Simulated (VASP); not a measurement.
# TaRh3 (Pm-3m) in VASP: a series of runs

The runs below take TaRh3 through single point, relaxation of cell and atoms, with PBEsol.

Program: VASP 6.6.1. These are calculated values, not measurements. Logs are shortened: lines on timing, memory, paths and dates and some standing lists are left out, and cuts for length are marked.

### 1 The cell of the first run

It takes space group Pm-3m (No. 221, cubic). The conventional cell has a = 3.846 Å, b = 3.846 Å, c = 3.846 Å, α = 90.00°, β = 90.00°, γ = 90.00°. Within 3.6 Å of Ta (site symmetry m-3m) lie 12 Rh at 2.72 Å. Within 3.6 Å of Rh (site symmetry 4/mmm) lie 4 Ta at 2.72 Å and 8 Rh at 2.72 Å.

### 2 Single point, PBEsol

Contents of INCAR:

```
PREC = Accurate
ENCUT = 520
EDIFF = 1E-7
ISMEAR = 0
SIGMA = 0.1
LREAL = F
LASPH = T
NELM = 100
ALGO = Normal
ISIF = 2
LWAVE = F
LCHARG = F
GGA = PS
NBANDS = 36
```

Contents of KPOINTS:

```
regular mesh
0
Gamma
  12 12 12
```

Contents of POSCAR:

```
TaRh3
1.0
    3.8459192251      0.0000000000      0.0000000000
    0.0000000000      3.8459192251      0.0000000000
    0.0000000000      0.0000000000      3.8459192251
Ta Rh
1 3
Direct
    0.0000000000      0.0000000000      0.0000000000
    0.0000000000      0.5000000000      0.5000000000
    0.5000000000      0.0000000000      0.5000000000
    0.5000000000      0.5000000000      0.0000000000
```

Potentials or basis: VASP PAW PBE potentials, release 64 (Ta_pv, Rh_pv).

Started as:

```bash
$ cat potpaw_PBE.64/Ta_pv/POTCAR potpaw_PBE.64/Rh_pv/POTCAR > POTCAR
$ mpirun -np 1 vasp_std > vasp.out
```

OUTCAR:

```text
PREC = Accurate
   ENCUT = 520
   EDIFF = 1E-7
   ISMEAR = 0
   LREAL = F
   LASPH = T
   NELM = 100
   ISIF = 2
   GGA = PS

 ion  position               nearest neighbor table
   1  0.000  0.000  0.000-   2 2.72   3 2.72   4 2.72   2 2.72   3 2.72   2 2.72   4 2.72   2 2.72
                             3 2.72   4 2.72   3 2.72   4 2.72
   2  0.000  0.500  0.500-   1 2.72   3 2.72   4 2.72   1 2.72   4 2.72   1 2.72   3 2.72   1 2.72
                             3 2.72   4 2.72   4 2.72   3 2.72
   3  0.500  0.000  0.500-   1 2.72   2 2.72   4 2.72   1 2.72   4 2.72   2 2.72   4 2.72   4 2.72
                             1 2.72   2 2.72   1 2.72   2 2.72
   4  0.500  0.500  0.000-   1 2.72   2 2.72   3 2.72   2 2.72   3 2.72   1 2.72   3 2.72   3 2.72
                             1 2.72   2 2.72   2 2.72   1 2.72

  LATTYP: Found a simple cubic cell.
 ALAT       =     3.8459192251

  Lattice vectors:

 A1 = (   3.8459192251,   0.0000000000,   0.0000000000)
 A2 = (   0.0000000000,   3.8459192251,   0.0000000000)
 A3 = (   0.0000000000,   0.0000000000,   3.8459192251)

Analysis of symmetry for initial positions (statically):
=====================================================================
 Subroutine PRICEL returns:
 Original cell was already a primitive cell.

 Routine SETGRP: Setting up the symmetry group for a
 simple cubic supercell.

 Subroutine GETGRP returns: Found 48 space group operations
 (whereof 48 operations were pure point group operations)
 out of a pool of 48 trial point group operations.

The static configuration has the point symmetry O_h .

Analysis of symmetry for dynamics (positions and initial velocities):
=====================================================================
 Subroutine PRICEL returns:
 Original cell was already a primitive cell.

 Routine SETGRP: Setting up the symmetry group for a
 simple cubic supercell.

 Subroutine GETGRP returns: Found 48 space group operations
 (whereof 48 operations were pure point group operations)
 out of a pool of 48 trial point group operations.

The dynamic configuration has the point symmetry O_h .

 Subroutine INISYM returns: Found 48 space group operations
 (whereof 48 operations are pure point group operations),
 and found     1 'primitive' translations

----------------------------------------------------------------------------------------

                                     Primitive cell

  volume of cell :      56.8854

  direct lattice vectors                    reciprocal lattice vectors
     3.845919225  0.000000000  0.000000000     0.260015861  0.000000000  0.000000000
     0.000000000  3.845919225  0.000000000     0.000000000  0.260015861  0.000000000
     0.000000000  0.000000000  3.845919225     0.000000000  0.000000000  0.260015861

  length of vectors
     3.845919225  3.845919225  3.845919225     0.260015861  0.260015861  0.260015861

  position of ions in fractional coordinates (direct lattice)
     0.000000000  0.000000000  0.000000000
     0.000000000  0.500000000  0.500000000
     0.500000000  0.000000000  0.500000000
     0.500000000  0.500000000  0.000000000

  ion indices of the primitive-cell ions
   primitive index   ion index
                 1           1
                 2           2
                 3           3
                 4           4

----------------------------------------------------------------------------------------

 KPOINTS: regular mesh

Automatic generation of k-mesh.
 Grid dimensions read from file:
 generate k-points for:   12   12   12

 Generating k-lattice:

  Cartesian coordinates                     Fractional coordinates (reciprocal lattice)
     0.021667988  0.000000000  0.000000000     0.083333333  0.000000000  0.000000000
     0.000000000  0.021667988  0.000000000     0.000000000  0.083333333  0.000000000
     0.000000000  0.000000000  0.021667988     0.000000000  0.000000000  0.083333333

  Length of vectors
     0.021667988  0.021667988  0.021667988

  Shift w.r.t. Gamma in fractional coordinates (k-lattice)
     0.000000000  0.000000000  0.000000000

 Subroutine IBZKPT returns following result:
 ===========================================

 Found     84 irreducible k-points:

 Following reciprocal coordinates:
            Coordinates               Weight
  0.000000  0.000000  0.000000      1.000000
  0.083333  0.000000  0.000000      6.000000
  0.166667  0.000000  0.000000      6.000000
  0.250000  0.000000  0.000000      6.000000
  0.333333  0.000000  0.000000      6.000000
  0.416667  0.000000  0.000000      6.000000
[... 16 lines left out ...]
  0.333333  0.333333  0.000000     12.000000
  0.416667  0.333333  0.000000     24.000000
 [... further k-points ...]
   k-points           NKPTS =     84   k-points in BZ     NKDIM =     84   number of bands    NBANDS=     36
   number of dos      NEDOS =    301   number of ions     NIONS =      4
   total plane-waves  NPLWV =  27000
   dimension x,y,z NGX =    30 NGY =   30 NGZ =   30
   dimension x,y,z NGXF=    60 NGYF=   60 NGZF=   60
   ions per type =               1   3
   NGX,Y,Z   is equivalent  to a cutoff of  12.97, 12.97, 12.97 a.u.
   NGXF,Y,Z  is equivalent  to a cutoff of  25.94, 25.94, 25.94 a.u.
 SYSTEM =  unknown system
   PREC   = accura    normal or accurate (medium, high low for compatibility)
   ISTART =      0    job   : 0-new  1-cont  2-samecut
   ICHARG =      2    charge: 1-file 2-atom 10-const
   ISPIN  =      1    spin polarized calculation?
   LNONCOLLINEAR =      F non collinear calculations
   LSORBIT =      F    spin-orbit coupling
   LASPH  =      T    aspherical Exc in radial PAW
   ENCUT  =  520.0 eV  38.22 Ry    6.18 a.u.   7.15  7.15  7.15*2*pi/ulx,y,z
   NELM   =    100;   NELMIN=  2; NELMDL= -5     # of ELM steps
   EDIFF  = 0.1E-06   stopping-criterion for ELM
   LREAL  =      F    real-space projection
   EDIFFG = 0.1E-05   stopping-criterion for IOM
   NSW    =      0    number of steps for IOM
   IBRION =     -1    ionic relax: 0-MD 1-quasi-New 2-CG
   NFREE  =      0    steps in history (QN), initial steepest desc. (CG)
   ISIF   =      2    stress and relaxation
   ISYM   =      2    0-nonsym 1-usesym 2-fastsym
   POTIM  = 0.5000    time-step for ionic-motion
   TEBEG  =    0.0;   TEEND  =   0.0 temperature during run
   PSTRESS=    0.0 pullay stress
   NELECT =      56.0000    total number of electrons
   NUPDOWN=      -1.0000    fix difference up-down
   EMIN   =  10.00;   EMAX   =-10.00  energy-range for DOS
   EFERMI =   0.00;   METHOD = LEGACY
   ISMEAR =     0;   SIGMA  =   0.10  broadening in eV -4-tet -1-fermi 0-gaus
   EFERMI_NEDOS =   21; number of points for ismear=-14 and -15
   IALGO  =     38    algorithm
   IMIX   =      4    mixing-type and parameters
     AMIX     =   0.40;   BMIX     =  1.00
     AMIX_MAG =   1.60;   BMIX_MAG =  1.00
  volume/ion in A,a.u.               =      14.22        95.97
  Fermi-wavevector in a.u.,A,eV,Ry     =   1.628561  3.077534 36.085518  2.652211
  Thomas-Fermi vector in A             =   2.721171
   LORBIT       =      0    0 simple, 1 ext, 2 COOP (PROOUT), +10 PAW based schemes
   GGA     = PS    functional components
   LHFCALC =     F    Hartree Fock is set to
   AEXX    =    0.0000 exact exchange contribution
   IVDW    =     0    specifies the selected vdW correction
   LEPSILON=     F    determine dielectric tensor
   LRPA    =     F    only Hartree local field effects (RPA)
 non-spin polarized calculation
 Gauss-broadening in eV      SIGMA  =   0.10
  energy-cutoff  :      520.00
  volume of cell :       56.89
 maximum number of plane-waves:      1568
 NGX is ok and might be reduce to    30
   NGX = 15   NGY = 15   NGZ = 15

 number of electron      56.0000036 magnetization

 Free energy of the ion-electron system (eV)
  ---------------------------------------------------
  ext. energy  EPLUGINS =         0.00000000
  ---------------------------------------------------
  free energy    TOTEN  =       -39.45484453 eV

  energy without entropy =      -39.44443011  energy(sigma->0) =      -39.44963732

 E-fermi :  10.5093     XC(G=0): -14.0177

 val. band max:       10.5090989390   @ k =   0.1667   0.1667   0.0000
 cond. band min:      10.5105069664   @ k =   0.4167   0.2500   0.0833
 fundamental gap:      0.0014080274
 Fermi energy:        10.5092801301

 k-point     1 :       0.0000    0.0000    0.0000
  band No.  band energies     occupation
      1     -36.1779      2.00000
      2     -36.1779      2.00000
      3     -36.1779      2.00000
      4     -35.9388      2.00000
      5     -35.9388      2.00000
      6     -35.9388      2.00000
[... 28 lines left out ...]
     35      15.1148      0.00000
     36      15.1148      0.00000

 k-point     2 :       0.0833    0.0000    0.0000
  band No.  band energies     occupation
      1     -36.1734      2.00000
      2     -36.1734      2.00000
      3     -36.1709      2.00000
      4     -35.9402      2.00000
      5     -35.9402      2.00000
      6     -35.9393      2.00000
[... 28 lines left out ...]
     35      15.5295      0.00000
     36      15.5295      0.00000

 k-point     3 :       0.1667    0.0000    0.0000
  band No.  band energies     occupation
      1     -36.1604      2.00000
      2     -36.1604      2.00000
      3     -36.1505      2.00000
      4     -35.9444      2.00000
      5     -35.9444      2.00000
      6     -35.9407      2.00000
[... 28 lines left out ...]
     35      16.4302      0.00000
     36      16.4302      0.00000
[... 742 lines left out ...]
 k-point    23 :       0.3333    0.3333    0.0000
  band No.  band energies     occupation
      1     -36.1499      2.00000
      2     -36.0544      2.00000
      3     -36.0535      2.00000
      4     -36.0142      2.00000
      5     -35.9675      2.00000
      6     -35.9172      2.00000
[... 28 lines left out ...]
     35      16.1333      0.00000
     36      18.0618      0.00000

 k-point    24 :       0.4167    0.3333    0.0000
  band No.  band energies     occupation
      1     -36.1506      2.00000
      2     -36.0676      2.00000
      3     -36.0295      2.00000
      4     -35.9985      2.00000
      5     -35.9732      2.00000
      6     -35.9439      2.00000
[... 28 lines left out ...]
     35      16.2340      0.00000
     36      17.5926      0.00000

 [... further k-points ...]
[... 5 lines left out ...]
  --------------------------------------------------------------------------------------
  -------------------------------------------------------------------------------------
  Total        0.0470341      0.0470341      0.0470341      0.0000000      0.0000000     -0.0000000
  in kB        1.3247163      1.3247163      1.3247163      0.0000000      0.0000000     -0.0000000
  external PRESSURE =       1.3247163 kB  Pullay stress =       0.0000000 kB

 VOLUME and BASIS-vectors are now :
 -----------------------------------------------------------------------------
  energy-cutoff  :      520.00
  volume of cell :       56.89
      direct lattice vectors                 reciprocal lattice vectors
     3.845919225  0.000000000  0.000000000     0.260015861  0.000000000  0.000000000
     0.000000000  3.845919225  0.000000000     0.000000000  0.260015861  0.000000000
     0.000000000  0.000000000  3.845919225     0.000000000  0.000000000  0.260015861

 POSITION                                       TOTAL-FORCE (eV/Angst)
 -----------------------------------------------------------------------------------
      0.00000      0.00000      0.00000         0.000000      0.000000      0.000000
      0.00000      1.92296      1.92296         0.000000      0.000000      0.000000
      1.92296      0.00000      1.92296         0.000000      0.000000      0.000000
      1.92296      1.92296      0.00000         0.000000      0.000000      0.000000
 -----------------------------------------------------------------------------------
    total drift:                                0.000000      0.000000     -0.000000

  FREE ENERGIE OF THE ION-ELECTRON SYSTEM (eV)
  ---------------------------------------------------
  free  energy   TOTEN  =       -39.4548445307 eV

  energy  without entropy=      -39.4444301136  energy(sigma->0) =      -39.44963732
```

Wall time 2.5 min (1 thread of Intel Xeon Platinum 8375C at 2.90GHz (Ice Lake), shared host); peak memory 0.27 GiB.

Results:

* Free energy: -39.4548 eV
* Pressure: 0.1 GPa
* Band gap on the k mesh: zero (bands 28 and 29 overlap by 2.02 eV)

Levels at points of the mesh, in eV from the Fermi level:
```tsv
k point	band 24	band 25	band 26	band 27	band 28	band 29	band 30	band 31	band 32	band 33
(0.00, 0.00, 0.00)	-0.53	0.47	1.01	1.01	1.01	3.21	3.21	3.33	3.33	3.33
(0.50, 0.00, 0.00)	-1.53	-1.44	-1.44	-1.32	-0.20	0.75	0.75	1.01	1.65	2.12
(0.50, 0.50, 0.00)	-2.43	-1.96	-1.78	-1.78	-1.23	-1.01	1.41	1.41	1.71	3.04
(0.50, 0.50, 0.50)	-2.30	0.56	0.56	0.56	0.67	0.84	0.84	0.84	2.85	2.85
```

Caveat: the PAW data sets were made with another functional, which shifts forces and pressure a little; spin-orbit coupling is left out, which moves the levels of the heavy elements.

### 3 Relaxation of cell and atoms, PBEsol

This run uses another cell than the first one, of 14.38 Å³/atom.

Contents of INCAR:

```
SYSTEM = TaRh3
ALGO     = Normal         ! electronic algorithm
EDIFF    = 1E-6           ! SCF threshold, eV
EDIFFG   = -0.005         ! ionic threshold
ENCUT    = 600            ! plane-wave cutoff, eV
GGA      = PS             ! functional
IBRION   = 2              ! ionic algorithm
ISIF     = 3              ! what is computed and relaxed
ISMEAR   = 0              ! smearing method
LASPH    = .TRUE.         ! aspherical terms in the spheres
LCHARG   = .FALSE.        ! write CHGCAR
LREAL    = .FALSE.        ! projectors in reciprocal space
LWAVE    = .FALSE.        ! write WAVECAR
NELM     = 100            ! most SCF steps
NSW      = 100            ! ionic steps
PREC     = Accurate       ! precision mode
SIGMA    = 0.1            ! smearing width, eV
```

Contents of KPOINTS:

```
k-points
0
G
  12 12 12
  0 0 0
```

Contents of POSCAR:

```
TaRh3
1.0
    3.8600000000      0.0000000000      0.0000000000
    0.0000000000      3.8600000000      0.0000000000
    0.0000000000      0.0000000000      3.8600000000
Ta Rh
1 3
Direct
    0.0000000000      0.0000000000      0.0000000000
    0.0000000000      0.5000000000      0.5000000000
    0.5000000000      0.0000000000      0.5000000000
    0.5000000000      0.5000000000      0.0000000000
```

Potentials or basis: VASP PAW PBE potentials, release 64 (Ta_pv, Rh_pv).

Started as:

```bash
$ cat potpaw_PBE.64/Ta_pv/POTCAR potpaw_PBE.64/Rh_pv/POTCAR > POTCAR
$ mpirun -np 1 vasp_std > vasp.out
```

Run time: 6.3 min. Hardware: 1 thread of Intel Xeon Platinum 8375C at 2.90GHz (Ice Lake), shared host; peak memory 0.31 GiB.

Results (log left out):

```yaml
Free_energy: -39.4570 eV
Relaxed_volume: 14.23 Å³/atom
Relaxed_cell: a = 3.846 Å, b = 3.846 Å, c = 3.846 Å, α = 90.00°, β = 90.00°, γ = 90.00°
Space_group_after_relaxing_to_0.1_Å: Pm-3m (No. 221)
Energy_gained_by_relaxing: 1.5 meV/atom
Ionic_steps: 3
Pressure_after_relaxing: 0.0 GPa
Band_gap_on_the_k_mesh: zero (bands 28 and 29 overlap by 2.02 eV)
```

The path:
```tsv
step	energy change (eV)	largest force (eV/Å)	pressure (GPa)	volume (Å³)
1	0.0000	0.0000	-3.09	57.51
2	0.0411	0.0000	9.39	55.24
3	-0.0060	0.0000	-0.03	56.90
```

Final structure:
```
Ta Rh
1.0
     3.84630    0.00000    0.00000
     0.00000    3.84630    0.00000
     0.00000    0.00000    3.84630
Ta Rh
1 3
Cartesian
  0.0000 0.0000 0.0000
  0.0000 1.9232 1.9232
  1.9232 0.0000 1.9232
  1.9232 1.9232 0.0000
```

Levels at points of the mesh, in eV from the Fermi level:
| k point | band 25 | band 26 | band 27 | band 28 | band 29 | band 30 | band 31 | band 32 |
| --- | --- | --- | --- | --- | --- | --- | --- | --- |
| (0.00, 0.00, 0.00) | 0.47 | 1.00 | 1.00 | 1.00 | 3.21 | 3.21 | 3.33 | 3.33 |
| (0.50, 0.00, 0.00) | -1.44 | -1.44 | -1.32 | -0.21 | 0.75 | 0.75 | 1.01 | 1.65 |
| (0.50, 0.50, 0.00) | -1.96 | -1.78 | -1.78 | -1.23 | -1.01 | 1.41 | 1.41 | 1.71 |
| (0.50, 0.50, 0.50) | 0.56 | 0.56 | 0.56 | 0.68 | 0.84 | 0.84 | 0.84 | 2.85 |

Caveat: the PAW data sets were made with another functional, which shifts forces and pressure a little; spin-orbit coupling is left out, which moves the levels of the heavy elements.

[end of part 1 of 2]
